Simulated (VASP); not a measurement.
# NaWO3 (Pm-3m) in VASP: further runs

The runs below take NaWO3 through single point, relaxation of cell and atoms, with PBEsol.

Program: VASP 6.6.1. These are calculated values, not measurements. Logs are shortened: lines on timing, memory, paths and dates and some standing lists are left out, and cuts for length are marked.

## Step 1: The cell of the first run

It takes space group Pm-3m (No. 221, cubic). Conventional cell: a = 3.850 Å, b = 3.850 Å, c = 3.850 Å, α = 90.00°, β = 90.00°, γ = 90.00°. Na (site symmetry m-3m) has 12 O at 2.72 Å and 8 W at 3.33 Å within 3.6 Å. Within 2.6 Å of W (site symmetry m-3m) lie 6 O at 1.93 Å. O (site symmetry 4/mmm) has 2 W at 1.93 Å within 2.6 Å.

## Step 2: Single point, PBEsol

Input file INCAR:

```
SYSTEM = NaWO3
ALGO = Normal ; EDIFF = 1E-6
ENCUT = 1340 ; GGA = PS
GGA_COMPAT = .False. ; ISIF = 2
ISMEAR = 0 ; LASPH = .True.
LCHARG = .True. ; LELF = .True.
LREAL = .False. ; LVHAR = .True.
LWAVE = .False. ; NBANDS = 28
NELM = 120 ; PREC = Accurate
SIGMA = 0.1
```

Input file KPOINTS:

```
k-points
0
Gamma
  6 6 6
  0 0 0
```

Input file POSCAR:

```
NaWO3
1.0
    3.8500000000      0.0000000000      0.0000000000
    0.0000000000      3.8500000000      0.0000000000
    0.0000000000      0.0000000000      3.8500000000
Na W O
1 1 3
Direct
    0.0000000000      0.0000000000      0.0000000000
    0.5000000000      0.5000000000      0.5000000000
    0.5000000000      0.5000000000      0.0000000000
    0.0000000000      0.5000000000      0.5000000000
    0.5000000000      0.0000000000      0.5000000000
```

Potentials or basis: VASP PAW PBE potentials, release 64 (Na_sv, W_sv, O_h).

Started as:

```
cat potpaw_PBE.64/Na_sv/POTCAR potpaw_PBE.64/W_sv/POTCAR potpaw_PBE.64/O_h/POTCAR > POTCAR
mpirun -np 1 vasp_std > vasp.out
```

OUTCAR:

```text
SYSTEM = NaWO3
   EDIFF = 1E-6
   ENCUT = 1340
   GGA = PS
   ISIF = 2
   ISMEAR = 0
   LASPH = .True.
   LREAL = .False.
   NELM = 120
   PREC = Accurate

 ion  position               nearest neighbor table
   1  0.000  0.000  0.000-
   2  0.500  0.500  0.500-   3 1.93   4 1.93   5 1.93   3 1.93   5 1.93   4 1.93
   3  0.500  0.500  0.000-   2 1.93   2 1.93
   4  0.000  0.500  0.500-   2 1.93   2 1.93
   5  0.500  0.000  0.500-   2 1.93   2 1.93

  LATTYP: Found a simple cubic cell.
 ALAT       =     3.8500000000

  Lattice vectors:

 A1 = (   3.8500000000,   0.0000000000,   0.0000000000)
 A2 = (   0.0000000000,   3.8500000000,   0.0000000000)
 A3 = (   0.0000000000,   0.0000000000,   3.8500000000)

Analysis of symmetry for initial positions (statically):
=====================================================================
 Subroutine PRICEL returns:
 Original cell was already a primitive cell.

 Routine SETGRP: Setting up the symmetry group for a
 simple cubic supercell.

 Subroutine GETGRP returns: Found 48 space group operations
 (whereof 48 operations were pure point group operations)
 out of a pool of 48 trial point group operations.

The static configuration has the point symmetry O_h .

Analysis of symmetry for dynamics (positions and initial velocities):
=====================================================================
 Subroutine PRICEL returns:
 Original cell was already a primitive cell.

 Routine SETGRP: Setting up the symmetry group for a
 simple cubic supercell.

 Subroutine GETGRP returns: Found 48 space group operations
 (whereof 48 operations were pure point group operations)
 out of a pool of 48 trial point group operations.

The dynamic configuration has the point symmetry O_h .

 Subroutine INISYM returns: Found 48 space group operations
 (whereof 48 operations are pure point group operations),
 and found     1 'primitive' translations

----------------------------------------------------------------------------------------

                                     Primitive cell

  volume of cell :      57.0666

  direct lattice vectors                    reciprocal lattice vectors
     3.850000000  0.000000000  0.000000000     0.259740260  0.000000000  0.000000000
     0.000000000  3.850000000  0.000000000     0.000000000  0.259740260  0.000000000
     0.000000000  0.000000000  3.850000000     0.000000000  0.000000000  0.259740260

  length of vectors
     3.850000000  3.850000000  3.850000000     0.259740260  0.259740260  0.259740260

  position of ions in fractional coordinates (direct lattice)
     0.000000000  0.000000000  0.000000000
     0.500000000  0.500000000  0.500000000
     0.500000000  0.500000000  0.000000000
     0.000000000  0.500000000  0.500000000
     0.500000000  0.000000000  0.500000000

  ion indices of the primitive-cell ions
   primitive index   ion index
                 1           1
                 2           2
                 3           3
                 4           4
                 5           5

----------------------------------------------------------------------------------------

 KPOINTS: k-points

Automatic generation of k-mesh.
 Grid dimensions read from file:
 generate k-points for:    6    6    6

 Generating k-lattice:

  Cartesian coordinates                     Fractional coordinates (reciprocal lattice)
     0.043290043  0.000000000  0.000000000     0.166666667  0.000000000  0.000000000
     0.000000000  0.043290043  0.000000000     0.000000000  0.166666667  0.000000000
     0.000000000  0.000000000  0.043290043     0.000000000  0.000000000  0.166666667

  Length of vectors
     0.043290043  0.043290043  0.043290043

  Shift w.r.t. Gamma in fractional coordinates (k-lattice)
     0.000000000  0.000000000  0.000000000

 Subroutine IBZKPT returns following result:
 ===========================================

 Found     20 irreducible k-points:

 Following reciprocal coordinates:
            Coordinates               Weight
  0.000000  0.000000  0.000000      1.000000
  0.166667  0.000000  0.000000      6.000000
  0.333333  0.000000  0.000000      6.000000
  0.500000  0.000000  0.000000      3.000000
  0.166667  0.166667  0.000000     12.000000
  0.333333  0.166667  0.000000     24.000000
[... 12 lines left out ...]
  0.500000  0.500000  0.333333      6.000000
  0.500000  0.500000  0.500000      1.000000
   k-points           NKPTS =     20   k-points in BZ     NKDIM =     20   number of bands    NBANDS=     28
   number of dos      NEDOS =    301   number of ions     NIONS =      5
   total plane-waves  NPLWV = 110592
   dimension x,y,z NGX =    48 NGY =   48 NGZ =   48
   dimension x,y,z NGXF=    96 NGYF=   96 NGZF=   96
   ions per type =               1   1   3
   NGX,Y,Z   is equivalent  to a cutoff of  20.73, 20.73, 20.73 a.u.
   NGXF,Y,Z  is equivalent  to a cutoff of  41.45, 41.45, 41.45 a.u.
 SYSTEM =  NaWO3
   PREC   = accura    normal or accurate (medium, high low for compatibility)
   ISTART =      0    job   : 0-new  1-cont  2-samecut
   ICHARG =      2    charge: 1-file 2-atom 10-const
   ISPIN  =      1    spin polarized calculation?
   LNONCOLLINEAR =      F non collinear calculations
   LSORBIT =      F    spin-orbit coupling
   LASPH  =      T    aspherical Exc in radial PAW
   ENCUT  = 1340.0 eV  98.49 Ry    9.92 a.u.  11.49 11.49 11.49*2*pi/ulx,y,z
   NELM   =    120;   NELMIN=  2; NELMDL= -5     # of ELM steps
   EDIFF  = 0.1E-05   stopping-criterion for ELM
   LREAL  =      F    real-space projection
   EDIFFG = 0.1E-04   stopping-criterion for IOM
   NSW    =      0    number of steps for IOM
   IBRION =     -1    ionic relax: 0-MD 1-quasi-New 2-CG
   NFREE  =      0    steps in history (QN), initial steepest desc. (CG)
   ISIF   =      2    stress and relaxation
   ISYM   =      2    0-nonsym 1-usesym 2-fastsym
   POTIM  = 0.5000    time-step for ionic-motion
   TEBEG  =    0.0;   TEEND  =   0.0 temperature during run
   PSTRESS=    0.0 pullay stress
   NELECT =      41.0000    total number of electrons
   NUPDOWN=      -1.0000    fix difference up-down
   EMIN   =  10.00;   EMAX   =-10.00  energy-range for DOS
   EFERMI =   0.00;   METHOD = LEGACY
   ISMEAR =     0;   SIGMA  =   0.10  broadening in eV -4-tet -1-fermi 0-gaus
   EFERMI_NEDOS =   21; number of points for ismear=-14 and -15
   IALGO  =     38    algorithm
   IMIX   =      4    mixing-type and parameters
     AMIX     =   0.40;   BMIX     =  1.00
     AMIX_MAG =   1.60;   BMIX_MAG =  1.00
  volume/ion in A,a.u.               =      11.41        77.02
  Fermi-wavevector in a.u.,A,eV,Ry     =   1.466252  2.770815 29.251110  2.149896
  Thomas-Fermi vector in A             =   2.582012
   LORBIT       =      0    0 simple, 1 ext, 2 COOP (PROOUT), +10 PAW based schemes
   GGA     = PS    functional components
   LHFCALC =     F    Hartree Fock is set to
   AEXX    =    0.0000 exact exchange contribution
   IVDW    =     0    specifies the selected vdW correction
   LEPSILON=     F    determine dielectric tensor
   LRPA    =     F    only Hartree local field effects (RPA)
 non-spin polarized calculation
 Gauss-broadening in eV      SIGMA  =   0.10
  energy-cutoff  :     1340.00
  volume of cell :       57.07
 maximum number of plane-waves:      6403
 NGX is ok and might be reduce to    48
   NGX = 23   NGY = 23   NGZ = 23

 number of electron      40.9999997 magnetization

 Free energy of the ion-electron system (eV)
  ---------------------------------------------------
  ext. energy  EPLUGINS =         0.00000000
  ---------------------------------------------------
  free energy    TOTEN  =       -41.62436432 eV

  energy without entropy =      -41.61491318  energy(sigma->0) =      -41.61963875

 E-fermi :   6.7426     XC(G=0): -11.1036

 val. band max:        6.6054816879   @ k =   0.1667   0.1667   0.1667
 cond. band min:       6.7707451732   @ k =   0.1667   0.1667   0.0000
 fundamental gap:      0.1652634852
 Fermi energy:         6.7426281908

 k-point     1 :       0.0000    0.0000    0.0000
  band No.  band energies     occupation
      1     -69.3249      2.00000
      2     -45.6200      2.00000
      3     -33.6321      2.00000
      4     -33.6321      2.00000
      5     -33.6321      2.00000
      6     -17.7058      2.00000
[... 20 lines left out ...]
     27      15.2412      0.00000
     28      15.2412      0.00000

 k-point     2 :       0.1667    0.0000    0.0000
  band No.  band energies     occupation
      1     -69.3248      2.00000
      2     -45.6199      2.00000
      3     -33.6520      2.00000
      4     -33.6312      2.00000
      5     -33.6312      2.00000
      6     -17.7167      2.00000
[... 20 lines left out ...]
     27      14.9153      0.00000
     28      15.6865      0.00000

 k-point     3 :       0.3333    0.0000    0.0000
  band No.  band energies     occupation
      1     -69.3245      2.00000
      2     -45.6197      2.00000
      3     -33.6914      2.00000
      4     -33.6294      2.00000
      5     -33.6294      2.00000
      6     -17.7383      2.00000
[... 20 lines left out ...]
     27      14.1375      0.00000
     28      16.6903      0.00000

 k-point     4 :       0.5000    0.0000    0.0000
  band No.  band energies     occupation
      1     -69.3244      2.00000
      2     -45.6196      2.00000
      3     -33.7110      2.00000
      4     -33.6285      2.00000
      5     -33.6285      2.00000
      6     -17.7488      2.00000
[... 20 lines left out ...]
     27      14.0311      0.00000
     28      17.2814      0.00000

 k-point     5 :       0.1667    0.1667    0.0000
  band No.  band energies     occupation
      1     -69.3246      2.00000
      2     -45.6198      2.00000
      3     -33.6511      2.00000
      4     -33.6510      2.00000
      5     -33.6303      2.00000
      6     -17.7183      2.00000
[... 20 lines left out ...]
     27      15.0601      0.00000
     28      15.5943      0.00000

 k-point     6 :       0.3333    0.1667    0.0000
  band No.  band energies     occupation
      1     -69.3244      2.00000
      2     -45.6196      2.00000
      3     -33.6905      2.00000
      4     -33.6492      2.00000
      5     -33.6285      2.00000
      6     -17.7344      2.00000
[... 339 lines left out ...]
      5     -33.6856      2.00000
      6     -17.7221      2.00000
[... 20 lines left out ...]
     27      15.0712      0.00000
     28      15.8146      0.00000

 k-point    18 :       0.5000    0.3333    0.3333
  band No.  band energies     occupation
      1     -69.3236      2.00000
      2     -45.6189      2.00000
      3     -33.7052      2.00000
      4     -33.6849      2.00000
      5     -33.6846      2.00000
      6     -17.7249      2.00000
[... 20 lines left out ...]
     27      15.1261      0.00000
     28      16.2959      0.00000

 k-point    19 :       0.5000    0.5000    0.3333
  band No.  band energies     occupation
      1     -69.3235      2.00000
      2     -45.6188      2.00000
      3     -33.7042      2.00000
      4     -33.7042      2.00000
      5     -33.6838      2.00000
      6     -17.7224      2.00000
[... 20 lines left out ...]
     27      15.3982      0.00000
     28      16.5843      0.00000

 k-point    20 :       0.5000    0.5000    0.5000
  band No.  band energies     occupation
      1     -69.3233      2.00000
      2     -45.6186      2.00000
      3     -33.7032      2.00000
      4     -33.7032      2.00000
      5     -33.7032      2.00000
      6     -17.7206      2.00000
[... 20 lines left out ...]
     27      15.9444      0.00000
     28      16.7149      0.00000

------------------------ aborting loop because EDIFF is reached ----------------------------------------

  FORCE on cell =-STRESS in cart. coord.  units (eV):
  Direction    XX          YY          ZZ          XY          YZ          ZX
  --------------------------------------------------------------------------------------
  -------------------------------------------------------------------------------------
  Total        2.1320572      2.1320572      2.1320572      0.0000000      0.0000000      0.0000000
  in kB       59.8586955     59.8586955     59.8586955      0.0000000      0.0000000      0.0000000
  external PRESSURE =      59.8586955 kB  Pullay stress =       0.0000000 kB

 VOLUME and BASIS-vectors are now :
 -----------------------------------------------------------------------------
  energy-cutoff  :     1340.00
  volume of cell :       57.07
      direct lattice vectors                 reciprocal lattice vectors
     3.850000000  0.000000000  0.000000000     0.259740260  0.000000000  0.000000000
     0.000000000  3.850000000  0.000000000     0.000000000  0.259740260  0.000000000
     0.000000000  0.000000000  3.850000000     0.000000000  0.000000000  0.259740260

 POSITION                                       TOTAL-FORCE (eV/Angst)
 -----------------------------------------------------------------------------------
      0.00000      0.00000      0.00000         0.000000      0.000000      0.000000
      1.92500      1.92500      1.92500         0.000000      0.000000      0.000000
      1.92500      1.92500      0.00000         0.000000      0.000000      0.000000
      0.00000      1.92500      1.92500         0.000000      0.000000      0.000000
      1.92500      0.00000      1.92500         0.000000      0.000000      0.000000
 -----------------------------------------------------------------------------------
    total drift:                                0.000000     -0.000000     -0.000000

  FREE ENERGIE OF THE ION-ELECTRON SYSTEM (eV)
  ---------------------------------------------------
  free  energy   TOTEN  =       -41.6243643207 eV

  energy  without entropy=      -41.6149131817  energy(sigma->0) =      -41.61963875
```

Run time: 53 s. Hardware: 1 thread of Intel Xeon Platinum 8559C (Emerald Rapids), shared host; peak memory 0.4 GiB.

Results:

```yaml
Free_energy: -41.6244 eV
Pressure: 6.0 GPa
Band_gap_on_the_k_mesh: zero (an odd number of electrons rules out a gap without spin polarisation)
```

Caveat: the cell stands under pressure; the PAW data sets were made with another functional, which shifts forces and pressure a little; spin-orbit coupling is left out, which moves the levels of the heavy elements; an odd number of electrons without spin polarisation forces a metal; a magnetic or distorted state may lie lower.

## Step 3: Relaxation of cell and atoms, PBEsol

Input file INCAR:

```
PREC = Accurate ; ENCUT = 600
EDIFF = 1E-6 ; ISMEAR = 0
SIGMA = 0.1 ; LREAL = F
LASPH = T ; NELM = 80
ALGO = Normal ; ISIF = 3
LWAVE = F ; LCHARG = F
GGA = PS ; IBRION = 2
NSW = 100 ; EDIFFG = -0.005
```

Input file KPOINTS:

```
Automatic mesh
0
Gamma
  10 10 10
```

POSCAR is that of step 2.

Potentials or basis: VASP PAW PBE potentials, release 64 (Na_pv, W_sv, O).

Started as:

```
cat potpaw_PBE.64/Na_pv/POTCAR potpaw_PBE.64/W_sv/POTCAR potpaw_PBE.64/O/POTCAR > POTCAR
mpirun -np 1 vasp_std > vasp.out
```

Wall time 80 s (1 thread of AMD EPYC 9R45 (Zen 5), shared host); peak memory 0.21 GiB.

The run converged. Its results:

```
Free energy                           : -41.6218 eV
Relaxed volume                        : 11.71 Å³/atom
Relaxed cell                          : a = 3.883 Å, b = 3.883 Å, c = 3.883 Å, α = 90.00°, β = 90.00°, γ = 90.00°
Space group after relaxing (to 0.1 Å) : Pm-3m (No. 221)
Energy gained by relaxing             : 5.4 meV/atom
Ionic steps                           : 3
Pressure after relaxing               : 0.0 GPa
Band gap on the k mesh                : zero (an odd number of electrons rules out a gap without spin polarisation)
```

Step by step:
| step | energy change (eV) | largest force (eV/Å) | pressure (GPa) | volume (Å³) |
| --- | --- | --- | --- | --- |
| 1 | 0.0000 | 0.0000 | 6.03 | 57.07 |
| 2 | 0.0242 | 0.0000 | -7.43 | 60.69 |
| 3 | -0.0271 | 0.0000 | -0.03 | 58.56 |

Final structure:
```cif
data_structure
_symmetry_space_group_name_H-M 'P 1'
_symmetry_Int_Tables_number 1
_cell_length_a 3.8832
_cell_length_b 3.8832
_cell_length_c 3.8832
_cell_angle_alpha 90.000
_cell_angle_beta 90.000
_cell_angle_gamma 90.000
_cell_volume 58.56
loop_
_atom_site_label
_atom_site_type_symbol
_atom_site_fract_x
_atom_site_fract_y
_atom_site_fract_z
_atom_site_occupancy
Na1 Na 0.00000 0.00000 0.00000 1
W1 W 0.50000 0.50000 0.50000 1
O1 O 0.50000 0.50000 0.00000 1
O2 O 0.00000 0.50000 0.50000 1
O3 O 0.50000 0.00000 0.50000 1
```

Levels at points of the mesh, in eV from the Fermi level:
```csv
k point,band 17,band 18,band 19,band 20,band 21,band 22
"(0.00, 0.00, 0.00)",-3.67,-3.67,-3.67,-1.44,-1.44,-1.44
"(0.50, 0.00, 0.00)",-4.36,-3.76,-3.76,-1.36,1.71,1.71
"(0.50, 0.50, 0.00)",-4.81,-4.75,-2.81,1.74,1.74,3.04
"(0.50, 0.50, 0.50)",-2.79,-2.79,-2.79,3.08,3.08,3.08
```

Caveat: the PAW data sets were made with another functional, which shifts forces and pressure a little; spin-orbit coupling is left out, which moves the levels of the heavy elements; an odd number of electrons without spin polarisation forces a metal; a magnetic or distorted state may lie lower. Zero-point motion and thermal expansion aren't in these numbers.

The gap in the log of VASP goes by the Fermi energy; the results here count the filled bands.